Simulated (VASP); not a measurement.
# MnV (Pm-3m) in VASP: notebook

One crystal, MnV, is run at these levels: PBEsol; tasks: single point, relaxation of cell and atoms.

All numbers are computed with VASP 6.6.1; they aren't measurements. Logs are shortened: lines on timing, memory, paths and dates and some standing lists are left out, and cuts for length are marked.

## Step 1: The crystal as given

It takes space group Pm-3m (No. 221, cubic). The conventional cell has a = 2.837 Å, b = 2.837 Å, c = 2.837 Å, α = 90.00°, β = 90.00°, γ = 90.00°. Mn (site symmetry m-3m) is surrounded by 8 V at 2.46 Å. Around V (site symmetry m-3m) lie 8 Mn at 2.46 Å.

## Step 2: Single point, PBEsol

Input file INCAR:

```
PREC = Accurate
ENCUT = 520
EDIFF = 1E-6
ISMEAR = 0
SIGMA = 0.1
LREAL = F
LASPH = T
NELM = 100
ALGO = Normal
ISIF = 2
LWAVE = F
LCHARG = F
GGA = PS
NBANDS = 20
```

Input file KPOINTS:

```
Automatic mesh
0
Gamma
  14 14 14
```

Input file POSCAR:

```
MnV
1.0
    2.8369929376      0.0000000000      0.0000000000
    0.0000000000      2.8369929376      0.0000000000
    0.0000000000      0.0000000000      2.8369929376
Mn V
1 1
Direct
    0.0000000000      0.0000000000      0.0000000000
    0.5000000000      0.5000000000      0.5000000000
```

Potentials or basis: VASP PAW PBE potentials, release 64 (Mn_pv, V_sv).

Run with:

```
$ cat potpaw_PBE.64/Mn_pv/POTCAR potpaw_PBE.64/V_sv/POTCAR > POTCAR
$ mpirun -np 1 vasp_std > vasp.out
```

OUTCAR:

```text
PREC = Accurate
   ENCUT = 520
   EDIFF = 1E-6
   ISMEAR = 0
   LREAL = F
   LASPH = T
   NELM = 100
   ISIF = 2
   GGA = PS

 ion  position               nearest neighbor table
   1  0.000  0.000  0.000-   2 2.46   2 2.46   2 2.46   2 2.46   2 2.46   2 2.46   2 2.46   2 2.46

   2  0.500  0.500  0.500-   1 2.46   1 2.46   1 2.46   1 2.46   1 2.46   1 2.46   1 2.46   1 2.46

  LATTYP: Found a simple cubic cell.
 ALAT       =     2.8369929376

  Lattice vectors:

 A1 = (   2.8369929376,   0.0000000000,   0.0000000000)
 A2 = (   0.0000000000,   2.8369929376,   0.0000000000)
 A3 = (   0.0000000000,   0.0000000000,   2.8369929376)

Analysis of symmetry for initial positions (statically):
=====================================================================
 Subroutine PRICEL returns:
 Original cell was already a primitive cell.

 Routine SETGRP: Setting up the symmetry group for a
 simple cubic supercell.

 Subroutine GETGRP returns: Found 48 space group operations
 (whereof 48 operations were pure point group operations)
 out of a pool of 48 trial point group operations.

The static configuration has the point symmetry O_h .

Analysis of symmetry for dynamics (positions and initial velocities):
=====================================================================
 Subroutine PRICEL returns:
 Original cell was already a primitive cell.

 Routine SETGRP: Setting up the symmetry group for a
 simple cubic supercell.

 Subroutine GETGRP returns: Found 48 space group operations
 (whereof 48 operations were pure point group operations)
 out of a pool of 48 trial point group operations.

The dynamic configuration has the point symmetry O_h .

 Subroutine INISYM returns: Found 48 space group operations
 (whereof 48 operations are pure point group operations),
 and found     1 'primitive' translations

----------------------------------------------------------------------------------------

                                     Primitive cell

  volume of cell :      22.8336

  direct lattice vectors                    reciprocal lattice vectors
     2.836992938  0.000000000  0.000000000     0.352485897  0.000000000  0.000000000
     0.000000000  2.836992938  0.000000000     0.000000000  0.352485897  0.000000000
     0.000000000  0.000000000  2.836992938     0.000000000  0.000000000  0.352485897

  length of vectors
     2.836992938  2.836992938  2.836992938     0.352485897  0.352485897  0.352485897

  position of ions in fractional coordinates (direct lattice)
     0.000000000  0.000000000  0.000000000
     0.500000000  0.500000000  0.500000000

  ion indices of the primitive-cell ions
   primitive index   ion index
                 1           1
                 2           2

----------------------------------------------------------------------------------------

 KPOINTS: Automatic mesh

Automatic generation of k-mesh.
 Grid dimensions read from file:
 generate k-points for:   14   14   14

 Generating k-lattice:

  Cartesian coordinates                     Fractional coordinates (reciprocal lattice)
     0.025177564  0.000000000  0.000000000     0.071428571  0.000000000  0.000000000
     0.000000000  0.025177564  0.000000000     0.000000000  0.071428571  0.000000000
     0.000000000  0.000000000  0.025177564     0.000000000  0.000000000  0.071428571

  Length of vectors
     0.025177564  0.025177564  0.025177564

  Shift w.r.t. Gamma in fractional coordinates (k-lattice)
     0.000000000  0.000000000  0.000000000

 Subroutine IBZKPT returns following result:
 ===========================================

 Found    120 irreducible k-points:

 Following reciprocal coordinates:
            Coordinates               Weight
  0.000000  0.000000  0.000000      1.000000
  0.071429  0.000000  0.000000      6.000000
  0.142857  0.000000  0.000000      6.000000
  0.214286  0.000000  0.000000      6.000000
  0.285714  0.000000  0.000000      6.000000
  0.357143  0.000000  0.000000      6.000000
[... 16 lines left out ...]
  0.285714  0.214286  0.000000     24.000000
  0.357143  0.214286  0.000000     24.000000
 [... further k-points ...]
   k-points           NKPTS =    120   k-points in BZ     NKDIM =    120   number of bands    NBANDS=     20
   number of dos      NEDOS =    301   number of ions     NIONS =      2
   total plane-waves  NPLWV =  13824
   dimension x,y,z NGX =    24 NGY =   24 NGZ =   24
   dimension x,y,z NGXF=    48 NGYF=   48 NGZF=   48
   ions per type =               1   1
   NGX,Y,Z   is equivalent  to a cutoff of  14.06, 14.06, 14.06 a.u.
   NGXF,Y,Z  is equivalent  to a cutoff of  28.13, 28.13, 28.13 a.u.
 SYSTEM =  unknown system
   PREC   = accura    normal or accurate (medium, high low for compatibility)
   ISTART =      0    job   : 0-new  1-cont  2-samecut
   ICHARG =      2    charge: 1-file 2-atom 10-const
   ISPIN  =      1    spin polarized calculation?
   LNONCOLLINEAR =      F non collinear calculations
   LSORBIT =      F    spin-orbit coupling
   LASPH  =      T    aspherical Exc in radial PAW
   ENCUT  =  520.0 eV  38.22 Ry    6.18 a.u.   5.27  5.27  5.27*2*pi/ulx,y,z
   NELM   =    100;   NELMIN=  2; NELMDL= -5     # of ELM steps
   EDIFF  = 0.1E-05   stopping-criterion for ELM
   LREAL  =      F    real-space projection
   EDIFFG = 0.1E-04   stopping-criterion for IOM
   NSW    =      0    number of steps for IOM
   IBRION =     -1    ionic relax: 0-MD 1-quasi-New 2-CG
   NFREE  =      0    steps in history (QN), initial steepest desc. (CG)
   ISIF   =      2    stress and relaxation
   ISYM   =      2    0-nonsym 1-usesym 2-fastsym
   POTIM  = 0.5000    time-step for ionic-motion
   TEBEG  =    0.0;   TEEND  =   0.0 temperature during run
   PSTRESS=    0.0 pullay stress
   NELECT =      26.0000    total number of electrons
   NUPDOWN=      -1.0000    fix difference up-down
   EMIN   =  10.00;   EMAX   =-10.00  energy-range for DOS
   EFERMI =   0.00;   METHOD = LEGACY
   ISMEAR =     0;   SIGMA  =   0.10  broadening in eV -4-tet -1-fermi 0-gaus
   EFERMI_NEDOS =   21; number of points for ismear=-14 and -15
   IALGO  =     38    algorithm
   IMIX   =      4    mixing-type and parameters
     AMIX     =   0.40;   BMIX     =  1.00
     AMIX_MAG =   1.60;   BMIX_MAG =  1.00
  volume/ion in A,a.u.               =      11.42        77.04
  Fermi-wavevector in a.u.,A,eV,Ry     =   1.709521  3.230526 39.762495  2.922461
  Thomas-Fermi vector in A             =   2.787989
   LORBIT       =      0    0 simple, 1 ext, 2 COOP (PROOUT), +10 PAW based schemes
   GGA     = PS    functional components
   LHFCALC =     F    Hartree Fock is set to
   AEXX    =    0.0000 exact exchange contribution
   IVDW    =     0    specifies the selected vdW correction
   LEPSILON=     F    determine dielectric tensor
   LRPA    =     F    only Hartree local field effects (RPA)
 non-spin polarized calculation
 Gauss-broadening in eV      SIGMA  =   0.10
  energy-cutoff  :      520.00
  volume of cell :       22.83
 maximum number of plane-waves:       628
 NGX is ok and might be reduce to    24
   NGX = 11   NGY = 11   NGZ = 11

 number of electron      26.0000000 magnetization

 Free energy of the ion-electron system (eV)
  ---------------------------------------------------
  ext. energy  EPLUGINS =         0.00000000
  ---------------------------------------------------
  free energy    TOTEN  =       -19.97236184 eV

  energy without entropy =      -19.96934535  energy(sigma->0) =      -19.97085359

 E-fermi :  10.9765     XC(G=0): -13.9254

 val. band max:       10.9549969757   @ k =   0.5000   0.1429   0.0000
 cond. band min:      10.9940665598   @ k =   0.4286   0.1429   0.0000
 fundamental gap:      0.0390695841
 Fermi energy:        10.9765225849

 k-point     1 :       0.0000    0.0000    0.0000
  band No.  band energies     occupation
      1     -53.0489      2.00000
      2     -36.7696      2.00000
      3     -36.7696      2.00000
      4     -36.7696      2.00000
      5     -26.8514      2.00000
      6     -26.8514      2.00000
[... 12 lines left out ...]
     19      21.7061      0.00000
     20      21.7061      0.00000

 k-point     2 :       0.0714    0.0000    0.0000
  band No.  band energies     occupation
      1     -53.0475      2.00000
      2     -36.7745      2.00000
      3     -36.7688      2.00000
      4     -36.7688      2.00000
      5     -26.8672      2.00000
      6     -26.8510      2.00000
[... 12 lines left out ...]
     19      21.1690      0.00000
     20      21.9779      0.00000

 k-point     3 :       0.1429    0.0000    0.0000
  band No.  band energies     occupation
      1     -53.0435      2.00000
      2     -36.7881      2.00000
      3     -36.7665      2.00000
      4     -36.7665      2.00000
      5     -26.9112      2.00000
      6     -26.8499      2.00000
[... 12 lines left out ...]
     19      19.9055      0.00000
     20      22.7275      0.00000

 k-point     4 :       0.2143    0.0000    0.0000
  band No.  band energies     occupation
      1     -53.0378      2.00000
      2     -36.8078      2.00000
      3     -36.7632      2.00000
      4     -36.7632      2.00000
      5     -26.9746      2.00000
      6     -26.8483      2.00000
[... 12 lines left out ...]
     19      18.4015      0.00000
     20      23.8223      0.00000

 k-point     5 :       0.2857    0.0000    0.0000
  band No.  band energies     occupation
      1     -53.0315      2.00000
      2     -36.8295      2.00000
      3     -36.7595      2.00000
      4     -36.7595      2.00000
      5     -27.0443      2.00000
      6     -26.8466      2.00000
[... 12 lines left out ...]
     19      16.9394      0.00000
     20      25.1462      0.00000
[... 353 lines left out ...]
      6     -26.8912      2.00000
[... 12 lines left out ...]
     19      14.5957      0.00000
     20      25.7888      0.00000

 k-point    22 :       0.2143    0.2143    0.0000
  band No.  band energies     occupation
      1     -53.0259      2.00000
      2     -36.8120      2.00000
      3     -36.7993      2.00000
      4     -36.7577      2.00000
      5     -26.9763      2.00000
      6     -26.9469      2.00000
[... 12 lines left out ...]
     19      18.7628      0.00000
     20      21.2569      0.00000

 k-point    23 :       0.2857    0.2143    0.0000
  band No.  band energies     occupation
      1     -53.0190      2.00000
      2     -36.8313      2.00000
      3     -36.8029      2.00000
      4     -36.7545      2.00000
      5     -27.0287      2.00000
      6     -26.9514      2.00000
[... 12 lines left out ...]
     19      17.6213      0.00000
     20      21.6974      0.00000

 k-point    24 :       0.3571    0.2143    0.0000
  band No.  band energies     occupation
      1     -53.0128      2.00000
      2     -36.8520      2.00000
      3     -36.8029      2.00000
      4     -36.7517      2.00000
      5     -27.0841      2.00000
      6     -26.9466      2.00000
[... 12 lines left out ...]
     19      16.2677      0.00000
     20      22.5560      0.00000

 [... further k-points ...]
[... 5 lines left out ...]
  --------------------------------------------------------------------------------------
  -------------------------------------------------------------------------------------
  Total        0.0087879      0.0087879      0.0087879     -0.0000000     -0.0000000      0.0000000
  in kB        0.6166221      0.6166221      0.6166221     -0.0000000     -0.0000000      0.0000000
  external PRESSURE =       0.6166221 kB  Pullay stress =       0.0000000 kB

 VOLUME and BASIS-vectors are now :
 -----------------------------------------------------------------------------
  energy-cutoff  :      520.00
  volume of cell :       22.83
      direct lattice vectors                 reciprocal lattice vectors
     2.836992938  0.000000000  0.000000000     0.352485897  0.000000000  0.000000000
     0.000000000  2.836992938  0.000000000     0.000000000  0.352485897  0.000000000
     0.000000000  0.000000000  2.836992938     0.000000000  0.000000000  0.352485897

 POSITION                                       TOTAL-FORCE (eV/Angst)
 -----------------------------------------------------------------------------------
      0.00000      0.00000      0.00000         0.000000      0.000000      0.000000
      1.41850      1.41850      1.41850         0.000000      0.000000      0.000000
 -----------------------------------------------------------------------------------
    total drift:                                0.000000      0.000000     -0.000000

  FREE ENERGIE OF THE ION-ELECTRON SYSTEM (eV)
  ---------------------------------------------------
  free  energy   TOTEN  =       -19.9723618366 eV

  energy  without entropy=      -19.9693453522  energy(sigma->0) =      -19.97085359
```

Wall time 28 s (1 thread of AMD EPYC 9R45 (Zen 5), shared host); peak memory 0.15 GiB.

What came out:

| Property | Result |
| --- | --- |
| Free energy | -19.9724 eV |
| Pressure | 0.1 GPa |
| Band gap on the k mesh | none (metal or under the smearing width) |

Levels at points of the mesh, in eV from the Fermi level:
```tsv
k point	band 9	band 10	band 11	band 12	band 13	band 14	band 15	band 16	band 17	band 18
(0.00, 0.00, 0.00)	-4.36	-4.36	-0.90	-0.90	-0.90	1.27	1.27	2.86	2.86	2.86
(0.50, 0.00, 0.00)	-3.88	-2.10	-1.45	-0.72	-0.72	0.16	0.19	0.19	1.61	1.89
(0.50, 0.50, 0.00)	-4.27	-2.43	-2.43	0.83	0.95	1.24	1.24	1.56	2.52	3.16
(0.50, 0.50, 0.50)	-2.28	-2.28	-2.27	-2.27	-2.27	0.88	0.88	2.60	2.60	10.29
```

Caveat: the PAW data sets were made with another functional, which shifts forces and pressure a little.

## Step 3: Relaxation of cell and atoms, PBEsol

Input file INCAR:

```
PREC     = Accurate       # precision mode
ENCUT    = 600            # plane-wave cutoff, eV
EDIFF    = 1E-7           # SCF threshold, eV
ISMEAR   = 0              # smearing method
SIGMA    = 0.1            # smearing width, eV
LREAL    = F              # projectors in reciprocal space
LASPH    = T              # aspherical terms in the spheres
NELM     = 100            # most SCF steps
ALGO     = Normal         # electronic algorithm
ISIF     = 3              # what is computed and relaxed
LWAVE    = F              # write WAVECAR
LCHARG   = F              # write CHGCAR
GGA      = PS             # functional
IBRION   = 2              # ionic algorithm
NSW      = 100            # ionic steps
EDIFFG   = -0.005         # ionic threshold
```

KPOINTS is that of step 2.

Input file POSCAR:

```
MnV
1.0
    2.8364014440      0.0000000000      0.0000000000
    0.0000000000      2.8364014440      0.0000000000
    0.0000000000      0.0000000000      2.8364014440
Mn V
1 1
Direct
    0.0000000000      0.0000000000      0.0000000000
    0.5000000000      0.5000000000      0.5000000000
```

Potentials or basis: VASP PAW PBE potentials, release 64 (Mn_pv, V_sv).

Run with:

```
$ cat potpaw_PBE.64/Mn_pv/POTCAR potpaw_PBE.64/V_sv/POTCAR > POTCAR
$ mpirun -np 1 vasp_std > vasp.out
```

Run time: 62 s. Hardware: 1 thread of AMD EPYC 9R45 (Zen 5), shared host; peak memory 0.16 GiB.

Results (log left out):

```yaml
Free_energy: -19.9722 eV
Relaxed_volume: 11.42 Å³/atom
Relaxed_cell: a = 2.837 Å, b = 2.837 Å, c = 2.837 Å, α = 90.00°, β = 90.00°, γ = 90.00°
Space_group_after_relaxing_to_0.05_Å: Pm-3m (No. 221)
Energy_gained_by_relaxing: 0.0 meV/atom
Ionic_steps: 3
Pressure_after_relaxing: 0.0 GPa
Band_gap_on_the_k_mesh: none (metal or under the smearing width)
```

Final structure:
```xyz
2
Lattice="2.8373 0.0000 0.0000 0.0000 2.8373 0.0000 0.0000 0.0000 2.8373" Properties=species:S:1:pos:R:3 pbc="T T T"
Mn    0.0000    0.0000    0.0000
V     1.4187    1.4187    1.4187
```

Levels at points of the mesh, in eV from the Fermi level:
| k point | band 9 | band 10 | band 11 | band 12 | band 13 | band 14 | band 15 | band 16 | band 17 |
| --- | --- | --- | --- | --- | --- | --- | --- | --- | --- |
| (0.00, 0.00, 0.00) | -4.36 | -4.36 | -0.90 | -0.90 | -0.90 | 1.27 | 1.27 | 2.85 | 2.85 |
| (0.50, 0.00, 0.00) | -3.87 | -2.10 | -1.45 | -0.72 | -0.72 | 0.16 | 0.19 | 0.19 | 1.61 |
| (0.50, 0.50, 0.00) | -4.27 | -2.43 | -2.43 | 0.83 | 0.95 | 1.24 | 1.24 | 1.56 | 2.52 |
| (0.50, 0.50, 0.50) | -2.28 | -2.28 | -2.27 | -2.27 | -2.27 | 0.88 | 0.88 | 2.60 | 2.60 |

Caveat: the PAW data sets were made with another functional, which shifts forces and pressure a little.

## Step 4: Single point, PBEsol

This run uses another cell than the first one, of 11.02 Å³/atom, 0.966 times its volume.

Input file INCAR:

```
SYSTEM = MnV
ALGO = Normal
EDIFF = 1E-6
ENCUT = 520
GGA = PS
ISIF = 2
ISMEAR = 0
LASPH = .True.
LCHARG = .False.
LREAL = .False.
LWAVE = .False.
NBANDS = 20
NELM = 100
PREC = Accurate
SIGMA = 0.1
```

Input file KPOINTS:

```
k-points
0
Gamma
  14 14 14
  0 0 0
```

Input file POSCAR:

```
MnV
1.0
    2.8040790434      0.0000000000      0.0000000000
    0.0000000000      2.8040790434      0.0000000000
    0.0000000000      0.0000000000      2.8040790434
Mn V
1 1
Direct
    0.0000000000      0.0000000000      0.0000000000
    0.5000000000      0.5000000000      0.5000000000
```

Run with:

```
$ cat potpaw_PBE.64/Mn_pv/POTCAR potpaw_PBE.64/V_sv/POTCAR > POTCAR
$ mpirun -np 1 vasp_std > vasp.out
```

Wall time 27 s (1 thread of AMD EPYC 9R45 (Zen 5), shared host); peak memory 0.15 GiB.

The run converged. Its results:

```yaml
Free_energy: -19.9473 eV
Pressure: 10.1 GPa
Band_gap_on_the_k_mesh: none (metal or under the smearing width)
```

Levels at points of the mesh, in eV from the Fermi level:
```csv
k point,band 9,band 10,band 11,band 12,band 13,band 14,band 15,band 16,band 17,band 18
"(0.00, 0.00, 0.00)",-4.59,-4.59,-0.95,-0.95,-0.95,1.32,1.32,2.99,2.99,2.99
"(0.50, 0.00, 0.00)",-3.94,-2.23,-1.56,-0.76,-0.76,0.16,0.19,0.19,1.67,2.01
"(0.50, 0.50, 0.00)",-4.45,-2.56,-2.56,0.87,1.00,1.35,1.35,1.62,2.64,3.31
"(0.50, 0.50, 0.50)",-2.38,-2.38,-2.35,-2.35,-2.35,0.93,0.93,2.72,2.72,10.64
```

Caveat: the PAW data sets were made with another functional, which shifts forces and pressure a little. Spin polarisation is off, so any magnetic state and its effect on volume and gap are missing.

## Step 5: Summary

| task | cell | cutoff (eV) | gap on the mesh (eV) | pressure (GPa) |
| --- | --- | --- | --- | --- |
| single point | Pm-3m, 11.42 Å³/atom | 520 | none | 0.1 |
| relaxation of cell and atoms | relaxed | 600 | none | 0.0 |
| single point | Pm-3m, 11.02 Å³/atom | 520 | none | 10.1 |

Alike in all rows: level PBEsol; potentials or basis VASP PAW PBE potentials, release 64 (Mn_pv, V_sv); no spin polarisation; k mesh 14 × 14 × 14; smearing gaussian 0.1 eV.

Caveats: the PAW data sets were made with another functional, which shifts forces and pressure a little.

Total energies depend on the potentials used, so only differences within one code and one set of settings carry meaning.
